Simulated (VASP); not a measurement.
# CsGeBr3 (R3m) in VASP: a series of runs, part 2 of 2

VASP 6.6.1. The steps go on from the part before.

### 3 Single point, r2SCAN

Input file POSCAR:

```
CsGeBr3
1.0
    3.9712043867      2.2927759217      3.3658145079
   -3.9712043867      2.2927759217      3.3658145079
    0.0000000000     -4.5855518433      3.3658145079
Cs Ge Br
1 1 3
Direct
    0.0014360384      0.0014360384      0.0014360384
    0.4759850856      0.4759850856      0.4759850856
    0.0302615319      0.5051586721      0.5051586721
    0.5051586721      0.5051586721      0.0302615319
    0.5051586721      0.0302615319      0.5051586721
```

Input file INCAR.step1:

```
SYSTEM = CsGeBr3
  PREC = Accurate
  ENCUT = 520
  ISMEAR = 0
  SIGMA = 0.02
  LREAL = .False.
  LASPH = .True.
  NELM = 100
  NBANDS = 30
  GGA = PE
  ALGO = Normal
  EDIFF = 1E-4
  LWAVE = .True.
  LCHARG = .False.
```

Input file INCAR.step2:

```
SYSTEM = CsGeBr3
  PREC = Accurate
  ENCUT = 520
  EDIFF = 1E-6
  ISMEAR = 0
  SIGMA = 0.02
  LREAL = .False.
  LASPH = .True.
  NELM = 100
  ALGO = Normal
  ISIF = 2
  LWAVE = .False.
  LCHARG = .False.
  METAGGA = R2SCAN
  LMIXTAU = .True.
  NBANDS = 30
  ISTART = 1
```

Input file KPOINTS:

```
Automatic mesh
0
Gamma
  6 6 6
  0 0 0
```

Potentials or basis: VASP PAW PBE potentials, release 64 (Cs_sv, Ge_d, Br).

Started as:

```sh
$ cat potpaw_PBE.64/Cs_sv/POTCAR potpaw_PBE.64/Ge_d/POTCAR potpaw_PBE.64/Br/POTCAR > POTCAR
$ cp INCAR.step1 INCAR
$ mpirun -np 1 vasp_std > vasp.out
$ cp INCAR.step2 INCAR
$ mpirun -np 1 vasp_std > vasp.out
```

OUTCAR:

```text
SYSTEM = CsGeBr3
   PREC = Accurate
   ENCUT = 520
   EDIFF = 1E-6
   ISMEAR = 0
   LREAL = .False.
   LASPH = .True.
   NELM = 100
   ISIF = 2
   METAGGA = R2SCAN
   ISTART = 1

 ion  position               nearest neighbor table
   1  0.001  0.001  0.001-
   2  0.476  0.476  0.476-   4 2.54   3 2.54   5 2.54
   3  0.030  0.505  0.505-   2 2.54
   4  0.505  0.505  0.030-   2 2.54
   5  0.505  0.030  0.505-   2 2.54

  LATTYP: Found a trigonal (rhomboedric) cell.
 ALAT       =     5.6882328547
 COS(alpha) =     0.0251905249

  Lattice vectors:

 A1 = (   3.9712043867,   2.2927759217,   3.3658145079)
 A2 = (  -3.9712043867,   2.2927759217,   3.3658145079)
 A3 = (   0.0000000000,  -4.5855518433,   3.3658145079)

Analysis of symmetry for initial positions (statically):
=====================================================================
 Subroutine PRICEL returns:
 Original cell was already a primitive cell.

 Routine SETGRP: Setting up the symmetry group for a
 trigonal (rhombohedral) supercell.

 Subroutine GETGRP returns: Found  6 space group operations
 (whereof  6 operations were pure point group operations)
 out of a pool of 12 trial point group operations.

The static configuration has the point symmetry C_3v.

Analysis of symmetry for dynamics (positions and initial velocities):
=====================================================================
 Subroutine PRICEL returns:
 Original cell was already a primitive cell.

 Routine SETGRP: Setting up the symmetry group for a
 trigonal (rhombohedral) supercell.

 Subroutine GETGRP returns: Found  6 space group operations
 (whereof  6 operations were pure point group operations)
 out of a pool of 12 trial point group operations.

The dynamic configuration has the point symmetry C_3v.

 Subroutine INISYM returns: Found  6 space group operations
 (whereof  6 operations are pure point group operations),
 and found     1 'primitive' translations

----------------------------------------------------------------------------------------

                                     Primitive cell

  volume of cell :     183.8761

  direct lattice vectors                    reciprocal lattice vectors
     3.971204387  2.292775922  3.365814508     0.125906388  0.072692087  0.099034968
    -3.971204387  2.292775922  3.365814508    -0.125906388  0.072692087  0.099034968
     0.000000000 -4.585551843  3.365814508     0.000000000 -0.145384174  0.099034968

  length of vectors
     5.688232855  5.688232855  5.688232855     0.175910440  0.175910440  0.175910440

  position of ions in fractional coordinates (direct lattice)
     0.001436038  0.001436038  0.001436038
     0.475985086  0.475985086  0.475985086
     0.030261532  0.505158672  0.505158672
     0.505158672  0.505158672  0.030261532
     0.505158672  0.030261532  0.505158672

  ion indices of the primitive-cell ions
   primitive index   ion index
                 1           1
                 2           2
                 3           3
                 4           4
                 5           5

----------------------------------------------------------------------------------------

 KPOINTS: Automatic mesh

[... 22 lines left out ...]
 Following reciprocal coordinates:
            Coordinates               Weight
  0.000000  0.000000  0.000000      1.000000
  0.166667 -0.000000 -0.000000      6.000000
  0.333333 -0.000000  0.000000      6.000000
  0.500000 -0.000000  0.000000      3.000000
  0.166667  0.166667 -0.000000      6.000000
  0.333333  0.166667  0.000000     12.000000
[... 16 lines left out ...]
  0.500000  0.500000  0.166667      6.000000
 -0.333333  0.500000  0.166667     12.000000
 [... further k-points ...]
   k-points           NKPTS =     32   k-points in BZ     NKDIM =     32   number of bands    NBANDS=     30
   number of dos      NEDOS =    301   number of ions     NIONS =      5
   total plane-waves  NPLWV =  74088
   dimension x,y,z NGX =    42 NGY =   42 NGZ =   42
   dimension x,y,z NGXF=    84 NGYF=   84 NGZF=   84
   ions per type =               1   1   3
   NGX,Y,Z   is equivalent  to a cutoff of  12.28, 12.28, 12.28 a.u.
   NGXF,Y,Z  is equivalent  to a cutoff of  24.55, 24.55, 24.55 a.u.
 SYSTEM =  CsGeBr3
   PREC   = accura    normal or accurate (medium, high low for compatibility)
   ISTART =      1    job   : 0-new  1-cont  2-samecut
   ICHARG =      0    charge: 1-file 2-atom 10-const
   ISPIN  =      1    spin polarized calculation?
   LNONCOLLINEAR =      F non collinear calculations
   LSORBIT =      F    spin-orbit coupling
   LASPH  =      T    aspherical Exc in radial PAW
   ENCUT  =  520.0 eV  38.22 Ry    6.18 a.u.  10.58 10.58 10.58*2*pi/ulx,y,z
   NELM   =    100;   NELMIN=  2; NELMDL=  0     # of ELM steps
   EDIFF  = 0.1E-05   stopping-criterion for ELM
   LREAL  =      F    real-space projection
   EDIFFG = 0.1E-04   stopping-criterion for IOM
   NSW    =      0    number of steps for IOM
   IBRION =     -1    ionic relax: 0-MD 1-quasi-New 2-CG
   NFREE  =      0    steps in history (QN), initial steepest desc. (CG)
   ISIF   =      2    stress and relaxation
   ISYM   =      2    0-nonsym 1-usesym 2-fastsym
   POTIM  = 0.5000    time-step for ionic-motion
   TEBEG  =    0.0;   TEEND  =   0.0 temperature during run
   PSTRESS=    0.0 pullay stress
   NELECT =      44.0000    total number of electrons
   NUPDOWN=      -1.0000    fix difference up-down
   EMIN   =  10.00;   EMAX   =-10.00  energy-range for DOS
   EFERMI =   0.00;   METHOD = LEGACY
   ISMEAR =     0;   SIGMA  =   0.02  broadening in eV -4-tet -1-fermi 0-gaus
   EFERMI_NEDOS =   21; number of points for ismear=-14 and -15
   IALGO  =     38    algorithm
   IMIX   =      4    mixing-type and parameters
     AMIX     =   0.40;   BMIX     =  1.00
     AMIX_MAG =   1.60;   BMIX_MAG =  1.00
  volume/ion in A,a.u.               =      36.78       248.17
  Fermi-wavevector in a.u.,A,eV,Ry     =   1.016367  1.920655 14.054849  1.033002
  Thomas-Fermi vector in A             =   2.149707
   LORBIT       =      0    0 simple, 1 ext, 2 COOP (PROOUT), +10 PAW based schemes
   METAGGA = R2SCAN    functional components
   LHFCALC =     F    Hartree Fock is set to
   AEXX    =    0.0000 exact exchange contribution
   IVDW    =     0    specifies the selected vdW correction
   LEPSILON=     F    determine dielectric tensor
   LRPA    =     F    only Hartree local field effects (RPA)
 non-spin polarized calculation
 Gauss-broadening in eV      SIGMA  =   0.02
  energy-cutoff  :      520.00
  volume of cell :      183.88
 maximum number of plane-waves:      4990
   NGX = 21   NGY = 21   NGZ = 21

 number of electron      43.9999984 magnetization

 Free energy of the ion-electron system (eV)
  ---------------------------------------------------
  ext. energy  EPLUGINS =         0.00000000
  ---------------------------------------------------
  free energy    TOTEN  =       -84.88402099 eV

  energy without entropy =      -84.88402099  energy(sigma->0) =      -84.88402099

 E-fermi :   1.1833     XC(G=0):  -8.2815

 val. band max:        1.0918009798   @ k =   0.5000   0.5000   0.5000
 cond. band min:       2.6644194319   @ k =   0.5000   0.5000   0.5000
 fundamental gap:      1.5726184521
 Fermi energy:         1.1833378108

 k-point     1 :       0.0000    0.0000    0.0000
  band No.  band energies     occupation
      1     -24.4991      2.00000
      2     -24.4991      2.00000
      3     -24.4686      2.00000
      4     -24.4686      2.00000
      5     -24.4526      2.00000
      6     -21.0444      2.00000
[... 781 lines left out ...]
     29       7.3592      0.00000
     30       7.6373      0.00000

 [... further k-points ...]

------------------------ aborting loop because EDIFF is reached ----------------------------------------

  FORCE on cell =-STRESS in cart. coord.  units (eV):
  Direction    XX          YY          ZZ          XY          YZ          ZX
  --------------------------------------------------------------------------------------
  -------------------------------------------------------------------------------------
  Total       -0.0170774     -0.0170774     -0.0205594      0.0000000     -0.0000000      0.0000000
  in kB       -0.1488018     -0.1488018     -0.1791414      0.0000000     -0.0000000      0.0000000
  external PRESSURE =      -0.1589150 kB  Pullay stress =       0.0000000 kB

 VOLUME and BASIS-vectors are now :
 -----------------------------------------------------------------------------
  energy-cutoff  :      520.00
  volume of cell :      183.88
      direct lattice vectors                 reciprocal lattice vectors
     3.971204387  2.292775922  3.365814508     0.125906388  0.072692087  0.099034968
    -3.971204387  2.292775922  3.365814508    -0.125906388  0.072692087  0.099034968
     0.000000000 -4.585551843  3.365814508     0.000000000 -0.145384174  0.099034968

 POSITION                                       TOTAL-FORCE (eV/Angst)
 -----------------------------------------------------------------------------------
      0.00000      0.00000      0.01450         0.000000      0.000000      0.002947
      0.00000      0.00000      4.80623         0.000000     -0.000000     -0.006105
     -1.88591     -1.08883      3.50240        -0.000963     -0.000556      0.001053
      0.00000      2.17767      3.50240         0.000000      0.001112      0.001053
      1.88591     -1.08883      3.50240         0.000963     -0.000556      0.001053
 -----------------------------------------------------------------------------------
    total drift:                                0.000000     -0.000001     -0.019455

  FREE ENERGIE OF THE ION-ELECTRON SYSTEM (eV)
  ---------------------------------------------------
  free  energy   TOTEN  =       -84.8840209925 eV

  energy  without entropy=      -84.8840209925  energy(sigma->0) =      -84.88402099
```

It took 3.6 min on 1 thread of Intel Xeon 6975P-C (Granite Rapids), shared host; peak memory 0.4 GiB.

Results:

```yaml
Free_energy: -84.8840 eV
Pressure: 0.0 GPa
Largest_force: 0.006 eV/Å
Band_gap_on_the_k_mesh: 1.57 eV
```

Forces on the atoms (eV/Å):
```
Cs   0.000  0.000  0.003
Ge   0.000  0.000 -0.006
Br  -0.001 -0.001  0.001
Br   0.000  0.001  0.001
Br   0.001 -0.001  0.001
```

Levels at points of the mesh, in eV from the valence-band top:
```tsv
k point	band 20	band 21	band 22	band 23	band 24	band 25
(0.00, 0.00, 0.00)	-2.38	-2.38	-2.32	3.55	4.28	4.28
(0.50, 0.00, 0.00)	-2.63	-2.51	-1.64	2.50	4.92	5.08
(0.50, 0.50, 0.00)	-2.68	-2.04	-0.79	2.04	2.21	4.98
(0.50, 0.50, 0.50)	-2.03	-2.02	0.00	1.57	1.76	1.76
```

Caveat: the PAW data sets were made with another functional, which shifts forces and pressure a little; spin-orbit coupling is left out, which moves the levels of the heavy elements.
